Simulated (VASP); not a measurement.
# Li3Ca (Fm-3m) in VASP: settings compared, part 2 of 2

VASP 6.6.1. Earlier steps stand in the parts before.

## 3. Single point, r2SCAN

POSCAR reads:

```
Li3Ca
1.0
    0.0000000000      3.6549897758      3.6549897758
    3.6549897758      0.0000000000      3.6549897758
    3.6549897758      3.6549897758      0.0000000000
Li Ca
3 1
Direct
    0.7500000000      0.7500000000      0.7500000000
    0.2500000000      0.2500000000      0.2500000000
    0.0000000000      0.0000000000      0.0000000000
    0.5000000000      0.5000000000      0.5000000000
```

INCAR.step1 reads:

```
SYSTEM = Li3Ca
PREC = Accurate
ENCUT = 520
ISMEAR = -1
SIGMA = 0.1
LREAL = .False.
LASPH = .True.
NELM = 80
NBANDS = 18
GGA = PE
ALGO = Normal
EDIFF = 1E-4
LWAVE = .True.
LCHARG = .False.
```

INCAR.step2 reads:

```
SYSTEM = Li3Ca
PREC = Accurate
ENCUT = 520
EDIFF = 1E-6
ISMEAR = -1
SIGMA = 0.1
LREAL = .False.
LASPH = .True.
NELM = 80
ALGO = Normal
ISIF = 2
LWAVE = .False.
LCHARG = .False.
METAGGA = R2SCAN
LMIXTAU = .True.
NBANDS = 18
ISTART = 1
```

KPOINTS reads:

```
Automatic mesh
0
Gamma
  7 7 7
  0 0 0
```

Potentials or basis: VASP PAW PBE potentials, release 64 (Li_sv, Ca_sv).

Launch:

```bash
$ cat potpaw_PBE.64/Li_sv/POTCAR potpaw_PBE.64/Ca_sv/POTCAR > POTCAR
$ cp INCAR.step1 INCAR
$ mpirun -np 1 vasp_std > vasp.out
$ cp INCAR.step2 INCAR
$ mpirun -np 1 vasp_std > vasp.out
```

OUTCAR:

```text
SYSTEM = Li3Ca
   PREC = Accurate
   ENCUT = 520
   EDIFF = 1E-6
   ISMEAR = -1
   LREAL = .False.
   LASPH = .True.
   NELM = 80
   ISIF = 2
   METAGGA = R2SCAN
   ISTART = 1

 ion  position               nearest neighbor table
   1  0.750  0.750  0.750-
   2  0.250  0.250  0.250-
   3  0.000  0.000  0.000-
   4  0.500  0.500  0.500-

  LATTYP: Found a face centered cubic cell.
 ALAT       =     7.3099795516

  Lattice vectors:

 A1 = (   0.0000000000,   3.6549897758,   3.6549897758)
 A2 = (   3.6549897758,   0.0000000000,   3.6549897758)
 A3 = (   3.6549897758,   3.6549897758,   0.0000000000)

Analysis of symmetry for initial positions (statically):
=====================================================================
 Subroutine PRICEL returns:
 Original cell was already a primitive cell.

 Routine SETGRP: Setting up the symmetry group for a
 face centered cubic supercell.

 Subroutine GETGRP returns: Found 48 space group operations
 (whereof 48 operations were pure point group operations)
 out of a pool of 48 trial point group operations.

The static configuration has the point symmetry O_h .

Analysis of symmetry for dynamics (positions and initial velocities):
=====================================================================
 Subroutine PRICEL returns:
 Original cell was already a primitive cell.

 Routine SETGRP: Setting up the symmetry group for a
 face centered cubic supercell.

 Subroutine GETGRP returns: Found 48 space group operations
 (whereof 48 operations were pure point group operations)
 out of a pool of 48 trial point group operations.

The dynamic configuration has the point symmetry O_h .

 Subroutine INISYM returns: Found 48 space group operations
 (whereof 48 operations are pure point group operations),
 and found     1 'primitive' translations

----------------------------------------------------------------------------------------

                                     Primitive cell

  volume of cell :      97.6537

  direct lattice vectors                    reciprocal lattice vectors
     0.000000000  3.654989776  3.654989776    -0.136799288  0.136799288  0.136799288
     3.654989776  0.000000000  3.654989776     0.136799288 -0.136799288  0.136799288
     3.654989776  3.654989776  0.000000000     0.136799288  0.136799288 -0.136799288

  length of vectors
     5.168936111  5.168936111  5.168936111     0.236943318  0.236943318  0.236943318

  position of ions in fractional coordinates (direct lattice)
     0.750000000  0.750000000  0.750000000
     0.250000000  0.250000000  0.250000000
     0.000000000  0.000000000  0.000000000
     0.500000000  0.500000000  0.500000000

  ion indices of the primitive-cell ions
   primitive index   ion index
                 1           1
                 2           2
                 3           3
                 4           4

----------------------------------------------------------------------------------------

 KPOINTS: Automatic mesh

Automatic generation of k-mesh.
 Grid dimensions read from file:
 generate k-points for:    7    7    7

 Generating k-lattice:

  Cartesian coordinates                     Fractional coordinates (reciprocal lattice)
    -0.019542755  0.019542755  0.019542755     0.142857143  0.000000000  0.000000000
     0.019542755 -0.019542755  0.019542755     0.000000000  0.142857143  0.000000000
     0.019542755  0.019542755 -0.019542755     0.000000000  0.000000000  0.142857143

  Length of vectors
     0.033849045  0.033849045  0.033849045

  Shift w.r.t. Gamma in fractional coordinates (k-lattice)
     0.000000000  0.000000000  0.000000000

 Subroutine IBZKPT returns following result:
 ===========================================

 Found     20 irreducible k-points:

 Following reciprocal coordinates:
            Coordinates               Weight
  0.000000  0.000000  0.000000      1.000000
  0.142857  0.000000  0.000000      8.000000
  0.285714  0.000000  0.000000      8.000000
  0.428571  0.000000  0.000000      8.000000
  0.142857  0.142857  0.000000      6.000000
  0.285714  0.142857  0.000000     24.000000
[... 12 lines left out ...]
 -0.428571  0.428571  0.142857     24.000000
 -0.285714  0.428571  0.142857     24.000000
   k-points           NKPTS =     20   k-points in BZ     NKDIM =     20   number of bands    NBANDS=     18
   number of dos      NEDOS =    301   number of ions     NIONS =      4
   total plane-waves  NPLWV =  64000
   dimension x,y,z NGX =    40 NGY =   40 NGZ =   40
   dimension x,y,z NGXF=    80 NGYF=   80 NGZF=   80
   ions per type =               3   1
   NGX,Y,Z   is equivalent  to a cutoff of  12.87, 12.87, 12.87 a.u.
   NGXF,Y,Z  is equivalent  to a cutoff of  25.73, 25.73, 25.73 a.u.
 SYSTEM =  Li3Ca
   PREC   = accura    normal or accurate (medium, high low for compatibility)
   ISTART =      1    job   : 0-new  1-cont  2-samecut
   ICHARG =      0    charge: 1-file 2-atom 10-const
   ISPIN  =      1    spin polarized calculation?
   LNONCOLLINEAR =      F non collinear calculations
   LSORBIT =      F    spin-orbit coupling
   LASPH  =      T    aspherical Exc in radial PAW
   ENCUT  =  520.0 eV  38.22 Ry    6.18 a.u.   9.61  9.61  9.61*2*pi/ulx,y,z
   NELM   =     80;   NELMIN=  2; NELMDL=  0     # of ELM steps
   EDIFF  = 0.1E-05   stopping-criterion for ELM
   LREAL  =      F    real-space projection
   EDIFFG = 0.1E-04   stopping-criterion for IOM
   NSW    =      0    number of steps for IOM
   IBRION =     -1    ionic relax: 0-MD 1-quasi-New 2-CG
   NFREE  =      0    steps in history (QN), initial steepest desc. (CG)
   ISIF   =      2    stress and relaxation
   ISYM   =      2    0-nonsym 1-usesym 2-fastsym
   POTIM  = 0.5000    time-step for ionic-motion
   TEBEG  =    0.0;   TEEND  =   0.0 temperature during run
   PSTRESS=    0.0 pullay stress
   NELECT =      19.0000    total number of electrons
   NUPDOWN=      -1.0000    fix difference up-down
   EMIN   =  10.00;   EMAX   =-10.00  energy-range for DOS
   EFERMI =   0.00;   METHOD = LEGACY
   ISMEAR =    -1;   SIGMA  =   0.10  broadening in eV -4-tet -1-fermi 0-gaus
   EFERMI_NEDOS =   21; number of points for ismear=-14 and -15
   IALGO  =     38    algorithm
   IMIX   =      4    mixing-type and parameters
     AMIX     =   0.40;   BMIX     =  1.00
     AMIX_MAG =   1.60;   BMIX_MAG =  1.00
  volume/ion in A,a.u.               =      24.41       164.75
  Fermi-wavevector in a.u.,A,eV,Ry     =   0.948629  1.792649 12.243849  0.899898
  Thomas-Fermi vector in A             =   2.076836
   LORBIT       =      0    0 simple, 1 ext, 2 COOP (PROOUT), +10 PAW based schemes
   METAGGA = R2SCAN    functional components
   LHFCALC =     F    Hartree Fock is set to
   AEXX    =    0.0000 exact exchange contribution
   IVDW    =     0    specifies the selected vdW correction
   LEPSILON=     F    determine dielectric tensor
   LRPA    =     F    only Hartree local field effects (RPA)
 non-spin polarized calculation
  energy-cutoff  :      520.00
  volume of cell :       97.65
 maximum number of plane-waves:      2685
   NGX = 19   NGY = 19   NGZ = 19

 number of electron      19.0000007 magnetization

 Free energy of the ion-electron system (eV)
  ---------------------------------------------------
  ext. energy  EPLUGINS =         0.00000000
  ---------------------------------------------------
  free energy    TOTEN  =       -13.99295917 eV

  energy without entropy =      -13.91389829  energy(sigma->0) =      -13.95342873

 E-fermi :   1.3468     XC(G=0):  -7.9160

 val. band max:        1.3453254730   @ k =   0.2857   0.1429   0.0000
 cond. band min:       1.5919961474   @ k =  -0.2857   0.1429   0.0000
 fundamental gap:      0.2466706744
 Fermi energy:         1.3467862083

 k-point     1 :       0.0000    0.0000    0.0000
  band No.  band energies     occupation
      1     -46.7221      2.00000
      2     -46.7196      2.00000
      3     -46.3677      2.00000
      4     -42.4023      2.00000
      5     -22.5141      2.00000
      6     -22.5141      2.00000
[... 10 lines left out ...]
     17       7.2868      0.00000
     18       7.2868      0.00000
[... 379 lines left out ...]
 k-point    20 :      -0.2857    0.4286    0.1429
  band No.  band energies     occupation
      1     -46.7207      2.00000
      2     -46.7206      2.00000
      3     -46.3678      2.00000
      4     -42.4021      2.00000
      5     -22.5188      2.00000
      6     -22.5186      2.00000
[... 10 lines left out ...]
     17       7.5600      0.00000
     18       8.1387      0.00000

------------------------ aborting loop because EDIFF is reached ----------------------------------------

  FORCE on cell =-STRESS in cart. coord.  units (eV):
  Direction    XX          YY          ZZ          XY          YZ          ZX
  --------------------------------------------------------------------------------------
  -------------------------------------------------------------------------------------
  Total        0.9072135      0.9072135      0.9072135      0.0000000      0.0000000      0.0000000
  in kB       14.8844095     14.8844095     14.8844095      0.0000000      0.0000000      0.0000000
  external PRESSURE =      14.8844095 kB  Pullay stress =       0.0000000 kB

 VOLUME and BASIS-vectors are now :
 -----------------------------------------------------------------------------
  energy-cutoff  :      520.00
  volume of cell :       97.65
      direct lattice vectors                 reciprocal lattice vectors
     0.000000000  3.654989776  3.654989776    -0.136799288  0.136799288  0.136799288
     3.654989776  0.000000000  3.654989776     0.136799288 -0.136799288  0.136799288
     3.654989776  3.654989776  0.000000000     0.136799288  0.136799288 -0.136799288

 POSITION                                       TOTAL-FORCE (eV/Angst)
 -----------------------------------------------------------------------------------
      5.48248      5.48248      5.48248         0.000000      0.000000     -0.000000
      1.82749      1.82749      1.82749        -0.000000     -0.000000      0.000000
      0.00000      0.00000      0.00000        -0.000000     -0.000000     -0.000000
      3.65499      3.65499      3.65499        -0.000000     -0.000000     -0.000000
 -----------------------------------------------------------------------------------
    total drift:                               -0.000000     -0.000000      0.000000

  FREE ENERGIE OF THE ION-ELECTRON SYSTEM (eV)
  ---------------------------------------------------
  free  energy   TOTEN  =       -13.9929591690 eV

  energy  without entropy=      -13.9138982917  energy(sigma->0) =      -13.95342873
```

Wall time 3.3 min (1 thread of Intel Xeon 8259CL, shared host); peak memory 0.27 GiB.

Results:

| Quantity | Value |
| --- | --- |
| Free energy | -13.9930 eV |
| Band gap on the k mesh | zero (an odd number of electrons rules out a gap without spin polarisation) |

Levels at points of the mesh, in eV from the Fermi level:
```
           k point  band 5  band 6  band 7  band 8  band 9  band 10  band 11  band 12  band 13  band 14
(0.00, 0.00, 0.00)  -23.86  -23.86  -23.86   -4.08    0.95     0.95     0.95     2.60     2.60     3.56
```

Caveat: the cutoff is under 1.25 times the usual one of these potentials, so pressure, stress and relaxed cells hold a basis-set (Pulay) error; the PAW data sets were made with another functional, which shifts forces and pressure a little.

## 4. Relaxation of cell and atoms, LDA

This run uses another cell than the first one, of 26.72 Å³/atom.

INCAR reads:

```
SYSTEM = Li3Ca
ALGO = Normal
EDIFF = 1E-6
EDIFFG = -0.01
ENCUT = 600
GGA = CA
IBRION = 2
ISIF = 3
ISMEAR = -1
LASPH = .TRUE.
LCHARG = .FALSE.
LREAL = .FALSE.
LWAVE = .FALSE.
NELM = 100
NSW = 60
PREC = Accurate
SIGMA = 0.1
```

KPOINTS reads:

```
k-points
0
G
  5 5 5
  0 0 0
```

POSCAR reads:

```
Li3Ca
1.0
    0.0000000000      3.7668690000      3.7668690000
    3.7668690000      0.0000000000      3.7668690000
    3.7668690000      3.7668690000      0.0000000000
Li Ca
3 1
Direct
    0.7500000000      0.7500000000      0.7500000000
    0.2500000000      0.2500000000      0.2500000000
    0.0000000000      0.0000000000      0.0000000000
    0.5000000000      0.5000000000      0.5000000000
```

Potentials or basis: VASP PAW LDA potentials, release 64 (Li_sv, Ca_sv).

Launch:

```bash
$ cat potpaw_LDA.64/Li_sv/POTCAR potpaw_LDA.64/Ca_sv/POTCAR > POTCAR
$ mpirun -np 1 vasp_std > vasp.out
```

Run time: 1.9 min. Hardware: 1 thread of Intel Xeon 8259CL, shared host; peak memory 0.26 GiB.

Results (log left out):

| Property | Result |
| --- | --- |
| Free energy | -8.1975 eV |
| Relaxed volume | 24.24 Å³/atom |
| Relaxed cell | a = 5.157 Å, b = 5.157 Å, c = 5.157 Å, α = 60.00°, β = 60.00°, γ = 60.00° |
| Space group after relaxing (to 0.1 Å) | Fm-3m (No. 225) |
| Energy gained by relaxing | 11.1 meV/atom |
| Ionic steps | 4 |
| Pressure after relaxing | 0.0 GPa |
| Band gap on the k mesh | zero (an odd number of electrons rules out a gap without spin polarisation) |

The path:
| step | energy change (eV) | largest force (eV/Å) | pressure (GPa) | volume (Å³) |
| --- | --- | --- | --- | --- |
| 1 | 0.0000 | 0.0000 | -1.33 | 106.90 |
| 2 | -0.0243 | 0.0000 | -0.94 | 103.49 |
| 3 | -0.0439 | 0.0000 | -0.16 | 97.96 |
| 4 | -0.0443 | 0.0000 | 0.01 | 96.96 |

Final structure:
```
Li Ca
1.0
     0.00000    3.64630    3.64630
     3.64630    0.00000    3.64630
     3.64630    3.64630    0.00000
Li Ca
3 1
Direct
  0.75000 0.75000 0.75000
  0.25000 0.25000 0.25000
  0.00000 0.00000 0.00000
  0.50000 0.50000 0.50000
```

Levels at points of the mesh, in eV from the Fermi level:
```tsv
k point	band 6	band 7	band 8	band 9	band 10	band 11	band 12	band 13
(0.00, 0.00, 0.00)	-22.73	-22.73	-3.74	0.77	0.77	0.77	2.27	2.27
```

Caveat: the cutoff is under 1.25 times the usual one of these potentials, so pressure, stress and relaxed cells hold a basis-set (Pulay) error.

## 5. Summary

```csv
task,level,potentials or basis,cell,k mesh,cutoff (eV),gap on the mesh (eV)
single point,LDA,"VASP PAW LDA potentials, release 64 (Li_sv, Ca_sv)","a = 5.169 Å, angles 60.0°, 4 atoms",5 × 5 × 5,520,none
single point,r2SCAN,"VASP PAW PBE potentials, release 64 (Li_sv, Ca_sv)","a = 5.169 Å, angles 60.0°, 4 atoms",7 × 7 × 7,520,none
relaxation of cell and atoms,LDA,"VASP PAW LDA potentials, release 64 (Li_sv, Ca_sv)","relaxed from a = 5.327 Å, angles 60.0°, 4 atoms",5 × 5 × 5,600,none
```

Alike in all rows: no spin polarisation; smearing fermi-dirac 0.1 eV.

Caveats: the cutoff is under 1.25 times the usual one of these potentials, so pressure, stress and relaxed cells hold a basis-set (Pulay) error; the PAW data sets were made with another functional, which shifts forces and pressure a little (at least some runs).

Absolute energies hang on the potentials; compare differences alone.
